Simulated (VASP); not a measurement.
# YSi2Ni2 (I4/mmm) in VASP: a series of runs

The runs below take YSi2Ni2 through single point, with PBEsol.

Program: VASP 6.6.1. These are calculated values, not measurements. Logs are shortened: lines on timing, memory, paths and dates and some standing lists are left out, and cuts for length are marked.

**1. The cell of the first run**

It takes space group I4/mmm (No. 139, tetragonal). Conventional cell: a = 3.923 Å, b = 3.923 Å, c = 9.455 Å, α = 90.00°, β = 90.00°, γ = 90.00°. Within 4.0 Å of Y (site symmetry 4/mmm) lie 10 Si at 3.02 to 3.52 Å and 8 Ni at 3.07 Å and 4 Y at 3.92 Å. Si (site symmetry 4mm) has 4 Ni at 2.28 Å and 1 Si at 2.41 Å and 4 Y at 3.02 Å within 3.1 Å. Within 3.1 Å of Ni (site symmetry -4m2) lie 4 Si at 2.28 Å and 4 Ni at 2.77 Å and 4 Y at 3.07 Å.

**2. Single point, PBEsol**

Input file INCAR:

```
  PREC = Accurate
  ENCUT = 520
  EDIFF = 1E-6
  ISMEAR = 0
  SIGMA = 0.1
  LREAL = False
  LASPH = True
  NELM = 60
  ALGO = Fast
  ISIF = 2
  LWAVE = False
  LCHARG = False
  GGA = PS
  NBANDS = 28
```

Input file KPOINTS:

```
regular mesh
0
Gamma
  12 12 12
```

Input file POSCAR:

```
YSi2Ni2
1.0
   -1.9615561148      1.9615561148      4.7276151923
    1.9615561148     -1.9615561148      4.7276151923
    1.9615561148      1.9615561148     -4.7276151923
Y Si Ni
1 2 2
Direct
    0.0000000000      0.0000000000      0.0000000000
    0.3726277316      0.3726277316      0.0000000000
    0.6273722684      0.6273722684      0.0000000000
    0.7500000000      0.2500000000      0.5000000000
    0.2500000000      0.7500000000      0.5000000000
```

Potentials or basis: VASP PAW PBE potentials, release 64 (Y_sv, Si, Ni).

Run with:

```bash
cat potpaw_PBE.64/Y_sv/POTCAR potpaw_PBE.64/Si/POTCAR potpaw_PBE.64/Ni/POTCAR > POTCAR
mpirun -np 1 vasp_std > vasp.out
```

OUTCAR:

```text
PREC = Accurate
   ENCUT = 520
   EDIFF = 1E-6
   ISMEAR = 0
   LREAL = False
   LASPH = True
   NELM = 60
   ISIF = 2
   GGA = PS

 ion  position               nearest neighbor table
   1  0.000  0.000  0.000-   3 3.02   3 3.02   3 3.02   2 3.02   3 3.02   2 3.02   2 3.02   2 3.02
                             5 3.07   4 3.07   5 3.07   4 3.07   4 3.07   4 3.07   5 3.07   5 3.07
   2  0.373  0.373  0.000-   4 2.28   5 2.28   5 2.28   4 2.28   3 2.41   1 3.02   1 3.02   1 3.02
                             1 3.02   1 3.52
   3  0.627  0.627  0.000-   5 2.28   4 2.28   4 2.28   5 2.28   2 2.41   1 3.02   1 3.02   1 3.02
                             1 3.02   1 3.52
   4  0.750  0.250  0.500-   2 2.28   3 2.28   2 2.28   3 2.28   5 2.77   5 2.77   5 2.77   5 2.77
                             1 3.07   1 3.07   1 3.07   1 3.07
   5  0.250  0.750  0.500-   2 2.28   3 2.28   2 2.28   3 2.28   4 2.77   4 2.77   4 2.77   4 2.77
                             1 3.07   1 3.07   1 3.07   1 3.07

  LATTYP: Found a body centered tetragonal cell.
 ALAT       =     3.9231122296
 C/A-ratio  =     2.4101350742

  Lattice vectors:

 A1 = (  -1.9615561148,   1.9615561148,   4.7276151923)
 A2 = (   1.9615561148,  -1.9615561148,   4.7276151923)
 A3 = (   1.9615561148,   1.9615561148,  -4.7276151923)

Analysis of symmetry for initial positions (statically):
=====================================================================
 Subroutine PRICEL returns:
 Original cell was already a primitive cell.

 Routine SETGRP: Setting up the symmetry group for a
 body centered tetragonal supercell.

 Subroutine GETGRP returns: Found 16 space group operations
 (whereof 16 operations were pure point group operations)
 out of a pool of 16 trial point group operations.

The static configuration has the point symmetry D_4h.

Analysis of symmetry for dynamics (positions and initial velocities):
=====================================================================
 Subroutine PRICEL returns:
 Original cell was already a primitive cell.

 Routine SETGRP: Setting up the symmetry group for a
 body centered tetragonal supercell.

 Subroutine GETGRP returns: Found 16 space group operations
 (whereof 16 operations were pure point group operations)
 out of a pool of 16 trial point group operations.

The dynamic configuration has the point symmetry D_4h.

 Subroutine INISYM returns: Found 16 space group operations
 (whereof 16 operations are pure point group operations),
 and found     1 'primitive' translations

----------------------------------------------------------------------------------------

                                     Primitive cell

  volume of cell :      72.7618

  direct lattice vectors                    reciprocal lattice vectors
    -1.961556115  1.961556115  4.727615192     0.000000000  0.254899667  0.105761569
     1.961556115 -1.961556115  4.727615192     0.254899667  0.000000000  0.105761569
     1.961556115  1.961556115 -4.727615192     0.254899667  0.254899667  0.000000000

  length of vectors
     5.481400386  5.481400386  5.481400386     0.275969835  0.275969835  0.360482566

  position of ions in fractional coordinates (direct lattice)
     0.000000000  0.000000000  0.000000000
     0.372627732  0.372627732  0.000000000
     0.627372268  0.627372268  0.000000000
     0.750000000  0.250000000  0.500000000
     0.250000000  0.750000000  0.500000000

  ion indices of the primitive-cell ions
   primitive index   ion index
                 1           1
                 2           2
                 3           3
                 4           4
                 5           5

----------------------------------------------------------------------------------------

 KPOINTS: regular mesh

Automatic generation of k-mesh.
 Grid dimensions read from file:
 generate k-points for:   12   12   12

 Generating k-lattice:

  Cartesian coordinates                     Fractional coordinates (reciprocal lattice)
     0.000000000  0.021241639  0.008813464     0.083333333  0.000000000  0.000000000
     0.021241639  0.000000000  0.008813464     0.000000000  0.083333333  0.000000000
     0.021241639  0.021241639  0.000000000     0.000000000  0.000000000  0.083333333

  Length of vectors
     0.022997486  0.022997486  0.030040214

  Shift w.r.t. Gamma in fractional coordinates (k-lattice)
     0.000000000  0.000000000  0.000000000

 Subroutine IBZKPT returns following result:
 ===========================================

 Found    163 irreducible k-points:

 Following reciprocal coordinates:
            Coordinates               Weight
  0.000000  0.000000  0.000000      1.000000
  0.083333 -0.000000  0.000000      8.000000
  0.166667  0.000000 -0.000000      8.000000
  0.250000  0.000000 -0.000000      8.000000
  0.333333  0.000000  0.000000      8.000000
  0.416667  0.000000 -0.000000      8.000000
[... 16 lines left out ...]
  0.500000  0.166667 -0.000000     16.000000
 -0.416667  0.166667  0.000000     16.000000
 [... further k-points ...]
   k-points           NKPTS =    163   k-points in BZ     NKDIM =    163   number of bands    NBANDS=     28
   number of dos      NEDOS =    301   number of ions     NIONS =      5
   total plane-waves  NPLWV =  74088
   dimension x,y,z NGX =    42 NGY =   42 NGZ =   42
   dimension x,y,z NGXF=    84 NGYF=   84 NGZF=   84
   ions per type =               1   2   2
   NGX,Y,Z   is equivalent  to a cutoff of  12.74, 12.74, 12.74 a.u.
   NGXF,Y,Z  is equivalent  to a cutoff of  25.48, 25.48, 25.48 a.u.
 SYSTEM =  unknown system
   PREC   = accura    normal or accurate (medium, high low for compatibility)
   ISTART =      0    job   : 0-new  1-cont  2-samecut
   ICHARG =      2    charge: 1-file 2-atom 10-const
   ISPIN  =      1    spin polarized calculation?
   LNONCOLLINEAR =      F non collinear calculations
   LSORBIT =      F    spin-orbit coupling
   LASPH  =      T    aspherical Exc in radial PAW
   ENCUT  =  520.0 eV  38.22 Ry    6.18 a.u.  10.19 10.19 10.19*2*pi/ulx,y,z
   NELM   =     60;   NELMIN=  2; NELMDL= -5     # of ELM steps
   EDIFF  = 0.1E-05   stopping-criterion for ELM
   LREAL  =      F    real-space projection
   EDIFFG = 0.1E-04   stopping-criterion for IOM
   NSW    =      0    number of steps for IOM
   IBRION =     -1    ionic relax: 0-MD 1-quasi-New 2-CG
   NFREE  =      0    steps in history (QN), initial steepest desc. (CG)
   ISIF   =      2    stress and relaxation
   ISYM   =      2    0-nonsym 1-usesym 2-fastsym
   POTIM  = 0.5000    time-step for ionic-motion
   TEBEG  =    0.0;   TEEND  =   0.0 temperature during run
   PSTRESS=    0.0 pullay stress
   NELECT =      39.0000    total number of electrons
   NUPDOWN=      -1.0000    fix difference up-down
   EMIN   =  10.00;   EMAX   =-10.00  energy-range for DOS
   EFERMI =   0.00;   METHOD = LEGACY
   ISMEAR =     0;   SIGMA  =   0.10  broadening in eV -4-tet -1-fermi 0-gaus
   EFERMI_NEDOS =   21; number of points for ismear=-14 and -15
   IALGO  =     68    algorithm
   IMIX   =      4    mixing-type and parameters
     AMIX     =   0.40;   BMIX     =  1.00
     AMIX_MAG =   1.60;   BMIX_MAG =  1.00
  volume/ion in A,a.u.               =      14.55        98.20
  Fermi-wavevector in a.u.,A,eV,Ry     =   1.329827  2.513009 24.061088  1.768440
  Thomas-Fermi vector in A             =   2.458960
   LORBIT       =      0    0 simple, 1 ext, 2 COOP (PROOUT), +10 PAW based schemes
   GGA     = PS    functional components
   LHFCALC =     F    Hartree Fock is set to
   AEXX    =    0.0000 exact exchange contribution
   IVDW    =     0    specifies the selected vdW correction
   LEPSILON=     F    determine dielectric tensor
   LRPA    =     F    only Hartree local field effects (RPA)
 non-spin polarized calculation
 RMM-DIIS sequential band-by-band and
 Gauss-broadening in eV      SIGMA  =   0.10
  energy-cutoff  :      520.00
  volume of cell :       72.76
 maximum number of plane-waves:      1986
 NGX is ok and might be reduce to    42
   NGX = 21   NGY = 21   NGZ = 21

 number of electron      38.9999997 magnetization

 Free energy of the ion-electron system (eV)
  ---------------------------------------------------
  ext. energy  EPLUGINS =         0.00000000
  ---------------------------------------------------
  free energy    TOTEN  =       -35.23175608 eV

  energy without entropy =      -35.21494489  energy(sigma->0) =      -35.22335048

 E-fermi :   7.9639     XC(G=0): -11.8211

 val. band max:        7.9598614847   @ k =  -0.2500   0.3333   0.0833
 cond. band min:       7.9711751699   @ k =  -0.2500   0.2500   0.0833
 fundamental gap:      0.0113136852
 Fermi energy:         7.9639234935

 k-point     1 :       0.0000    0.0000    0.0000
  band No.  band energies     occupation
      1     -33.8546      2.00000
      2     -13.9658      2.00000
      3     -13.8909      2.00000
      4     -13.8909      2.00000
      5      -3.1470      2.00000
      6       1.4017      2.00000
[... 20 lines left out ...]
     27      13.3860      0.00000
     28      13.8662      0.00000

 k-point     2 :       0.0833   -0.0000    0.0000
  band No.  band energies     occupation
      1     -33.8540      2.00000
      2     -13.9650      2.00000
      3     -13.9037      2.00000
      4     -13.8895      2.00000
      5      -3.0652      2.00000
      6       1.2916      2.00000
[... 20 lines left out ...]
     27      13.5818      0.00000
     28      13.9174      0.00000

 k-point     3 :       0.1667    0.0000   -0.0000
  band No.  band energies     occupation
      1     -33.8525      2.00000
      2     -13.9630      2.00000
      3     -13.9382      2.00000
      4     -13.8859      2.00000
      5      -2.8268      2.00000
      6       1.0613      2.00000
[... 616 lines left out ...]
      3     -13.9483      2.00000
      4     -13.9127      2.00000
      5      -1.1938      2.00000
      6       0.1167      2.00000
[... 20 lines left out ...]
     27      13.6636      0.00000
     28      14.8259      0.00000

 k-point    24 :      -0.4167    0.1667    0.0000
  band No.  band energies     occupation
      1     -33.8446      2.00000
      2     -14.0545      2.00000
      3     -13.9479      2.00000
      4     -13.9144      2.00000
      5      -1.5017      2.00000
      6       0.4721      2.00000
[... 20 lines left out ...]
     27      13.6284      0.00000
     28      15.0171      0.00000

 [... further k-points ...]

------------------------ aborting loop because EDIFF is reached ----------------------------------------

  FORCE on cell =-STRESS in cart. coord.  units (eV):
  Direction    XX          YY          ZZ          XY          YZ          ZX
  --------------------------------------------------------------------------------------
  -------------------------------------------------------------------------------------
  Total        0.0925447      0.0925447      0.0029495      0.0000000     -0.0000000      0.0000000
  in kB        2.0377849      2.0377849      0.0649459      0.0000000     -0.0000000      0.0000000
  external PRESSURE =       1.3801719 kB  Pullay stress =       0.0000000 kB

 VOLUME and BASIS-vectors are now :
 -----------------------------------------------------------------------------
  energy-cutoff  :      520.00
  volume of cell :       72.76
      direct lattice vectors                 reciprocal lattice vectors
    -1.961556115  1.961556115  4.727615192     0.000000000  0.254899667  0.105761569
     1.961556115 -1.961556115  4.727615192     0.254899667  0.000000000  0.105761569
     1.961556115  1.961556115 -4.727615192     0.254899667  0.254899667  0.000000000

 POSITION                                       TOTAL-FORCE (eV/Angst)
 -----------------------------------------------------------------------------------
      0.00000      0.00000      0.00000        -0.000000     -0.000000      0.000000
      0.00000      0.00000      3.52328         0.000000      0.000000      0.014807
      0.00000      0.00000      5.93195         0.000000      0.000000     -0.014807
      0.00000      1.96156      2.36381        -0.000000     -0.000000      0.000000
      1.96156      0.00000      2.36381        -0.000000     -0.000000     -0.000000
 -----------------------------------------------------------------------------------
    total drift:                               -0.000000     -0.000000      0.000000

  FREE ENERGIE OF THE ION-ELECTRON SYSTEM (eV)
  ---------------------------------------------------
  free  energy   TOTEN  =       -35.2317560762 eV

  energy  without entropy=      -35.2149448936  energy(sigma->0) =      -35.22335048
```

It took 18 min on 1 thread of Intel Xeon Platinum 8259CL at 2.50GHz (Skylake/Cascade Lake), shared host; peak memory 0.53 GiB.

What came out:

- Free energy: -35.2318 eV
- Pressure: 0.1 GPa
- Largest force: 0.015 eV/Å
- Band gap on the k mesh: zero (an odd number of electrons rules out a gap without spin polarisation)

Forces on the atoms (eV/Å):
```
Y    0.000  0.000  0.000
Si   0.000  0.000  0.015
Si   0.000  0.000 -0.015
Ni   0.000  0.000  0.000
Ni   0.000  0.000  0.000
```

Levels at points of the mesh, in eV from the Fermi level:
| k point | band 15 | band 16 | band 17 | band 18 | band 19 | band 20 | band 21 | band 22 | band 23 | band 24 |
| --- | --- | --- | --- | --- | --- | --- | --- | --- | --- | --- |
| (0.00, 0.00, 0.00) | -1.57 | -1.48 | -1.29 | -1.29 | -0.85 | -0.53 | 1.92 | 1.92 | 3.10 | 3.65 |
| (0.50, 0.00, 0.00) | -2.18 | -2.15 | -1.79 | -1.41 | -0.22 | 1.37 | 1.58 | 2.57 | 2.63 | 3.93 |
| (0.50, 0.50, 0.00) | -2.36 | -1.71 | -1.69 | -1.54 | -1.38 | -0.51 | -0.43 | 3.38 | 4.25 | 4.49 |
| (0.50, 0.50, 0.50) | -1.46 | -0.88 | -0.88 | -0.85 | 0.39 | 0.47 | 2.92 | 3.04 | 3.04 | 3.69 |

Caveat: the PAW data sets were made with another functional, which shifts forces and pressure a little. Spin polarisation is off, so any magnetic state and its effect on volume and gap are missing.

**3. Single point, PBEsol (14.99 Å³/atom)**

This run uses another cell than the first one, of 14.99 Å³/atom.

Input file INCAR:

```
SYSTEM = YSi2Ni2
  PREC = Accurate
  ENCUT = 520
  EDIFF = 1E-6
  ISMEAR = 0
  SIGMA = 0.1
  LREAL = .FALSE.
  LASPH = .TRUE.
  NELM = 60
  ALGO = Fast
  ISIF = 2
  LWAVE = .FALSE.
  LCHARG = .FALSE.
  GGA = PS
  NBANDS = 28
```

Input file KPOINTS:

```
regular mesh
0
G
  12 12 12
  0 0 0
```

Input file POSCAR:

```
YSi2Ni2
1.0
   -1.9823612841      1.9823612841      4.7677689728
    1.9823612841     -1.9823612841      4.7677689728
    1.9823612841      1.9823612841     -4.7677689728
Y Si Ni
1 2 2
Direct
    0.0000000000      0.0000000000      0.0000000000
    0.3716802876      0.3716802876      0.0000000000
    0.6283197124      0.6283197124      0.0000000000
    0.7500000000      0.2500000000      0.5000000000
    0.2500000000      0.7500000000      0.5000000000
```

Potentials or basis: VASP PAW PBE potentials, release 64 (Y_sv, Si, Ni).

Run with:

```bash
cat potpaw_PBE.64/Y_sv/POTCAR potpaw_PBE.64/Si/POTCAR potpaw_PBE.64/Ni/POTCAR > POTCAR
mpirun -np 1 vasp_std > vasp.out
```

Run time: 16 min. Hardware: 1 thread of Intel Xeon Platinum 8259CL at 2.50GHz (Skylake/Cascade Lake), shared host; peak memory 0.54 GiB.

Results (log left out):

| Property | Result |
| --- | --- |
| Free energy | -35.2047 eV |
| Pressure | -4.0 GPa |
| Largest force | 0.019 eV/Å |
| Band gap on the k mesh | zero (an odd number of electrons rules out a gap without spin polarisation) |

Forces in eV/Å, atoms in the order of the input:
```
Y    0.000  0.000  0.000
Si   0.000  0.000  0.019
Si   0.000  0.000 -0.019
Ni   0.000  0.000  0.000
Ni   0.000  0.000  0.000
```

Stress tensor (GPa, compression positive):
```
-3.97  0.00  0.00
 0.00 -3.97  0.00
 0.00  0.00 -4.20
```

Levels at points of the mesh, in eV from the Fermi level:
```csv
k point,band 17,band 18,band 19,band 20,band 21,band 22
"(0.00, 0.00, 0.00)",-1.26,-1.26,-0.83,-0.46,1.88,1.88
"(0.50, 0.00, 0.00)",-1.73,-1.36,-0.19,1.35,1.55,2.47
"(0.50, 0.50, 0.00)",-1.64,-1.50,-1.32,-0.52,-0.44,3.22
"(0.50, 0.50, 0.50)",-0.88,-0.83,0.45,0.46,2.87,2.96
```

Caveat: the cell stands under tension; the PAW data sets were made with another functional, which shifts forces and pressure a little.

**4. Single point, PBEsol (15.43 Å³/atom)**

This run uses another cell than the first one, of 15.43 Å³/atom.

Input file INCAR:

```
PREC = Accurate
ENCUT = 520
EDIFF = 1E-6
ISMEAR = 0
SIGMA = 0.1
LREAL = F
LASPH = T
NELM = 60
ALGO = Fast
ISIF = 2
LWAVE = F
LCHARG = F
GGA = PS
NBANDS = 28
```

Input file KPOINTS:

```
Automatic mesh
0
Gamma
  12 12 12
```

Input file POSCAR:

```
YSi2Ni2
1.0
   -2.0026017399      2.0026017399      4.8079537336
    2.0026017399     -2.0026017399      4.8079537336
    2.0026017399      2.0026017399     -4.8079537336
Y Si Ni
1 2 2
Direct
    0.0000000000      0.0000000000      0.0000000000
    0.3706864120      0.3706864120      0.0000000000
    0.6293135880      0.6293135880      0.0000000000
    0.7500000000      0.2500000000      0.5000000000
    0.2500000000      0.7500000000      0.5000000000
```

Run with:

```bash
cat potpaw_PBE.64/Y_sv/POTCAR potpaw_PBE.64/Si/POTCAR potpaw_PBE.64/Ni/POTCAR > POTCAR
mpirun -np 1 vasp_std > vasp.out
```

Run time: 19 min. Hardware: 1 thread of Intel Xeon Platinum 8259CL at 2.50GHz (Skylake/Cascade Lake), shared host; peak memory 0.55 GiB.

It converged, with:

```yaml
Free_energy: -35.1262 eV
Pressure: -7.4 GPa
Largest_force: 0.020 eV/Å
Band_gap_on_the_k_mesh: zero (an odd number of electrons rules out a gap without spin polarisation)
```

Forces in eV/Å, atoms in the order of the input:
```
Y    0.000  0.000  0.000
Si   0.000  0.000  0.020
Si   0.000  0.000 -0.020
Ni   0.000  0.000  0.000
Ni   0.000  0.000  0.000
```

Stress tensor (GPa, compression positive):
```
-7.36  0.00  0.00
 0.00 -7.36  0.00
 0.00  0.00 -7.58
```

Levels at points of the mesh, in eV from the Fermi level:
```
           k point  band 16  band 17  band 18  band 19  band 20  band 21  band 22  band 23
(0.00, 0.00, 0.00)    -1.41    -1.23    -1.23    -0.82    -0.40     1.85     1.85     2.98
(0.50, 0.00, 0.00)    -2.02    -1.67    -1.31    -0.16     1.33     1.53     2.37     2.51
(0.50, 0.50, 0.00)    -1.62    -1.59    -1.47    -1.26    -0.53    -0.45     3.07     4.15
(0.50, 0.50, 0.50)    -0.87    -0.87    -0.82     0.45     0.50     2.82     2.88     2.88
```

Caveat: the cell stands under tension; the PAW data sets were made with another functional, which shifts forces and pressure a little.

**5. Summary**

| cell | gap on the mesh (eV) | pressure (GPa) | largest force (eV/Å) |
| --- | --- | --- | --- |
| a = 5.481 Å, angles 138.1, 138.1, 60.8°, 5 atoms, atomic positions A | none | 0.1 | 0.01 |
| a = 5.531 Å, angles 138.0, 138.0, 60.9°, 5 atoms, atomic positions B | none | -4.0 | 0.02 |
| a = 5.580 Å, angles 137.9, 137.9, 61.0°, 5 atoms, atomic positions C | none | -7.4 | 0.02 |

Alike in all rows: task single point; level PBEsol; potentials or basis VASP PAW PBE potentials, release 64 (Y_sv, Si, Ni); no spin polarisation; k mesh 12 × 12 × 12; cutoff (eV) 520; smearing gaussian 0.1 eV.

Caveats: the PAW data sets were made with another functional, which shifts forces and pressure a little; the cell stands under tension (at least some runs).

Total energies depend on the potentials used, so only differences within one code and one set of settings carry meaning.
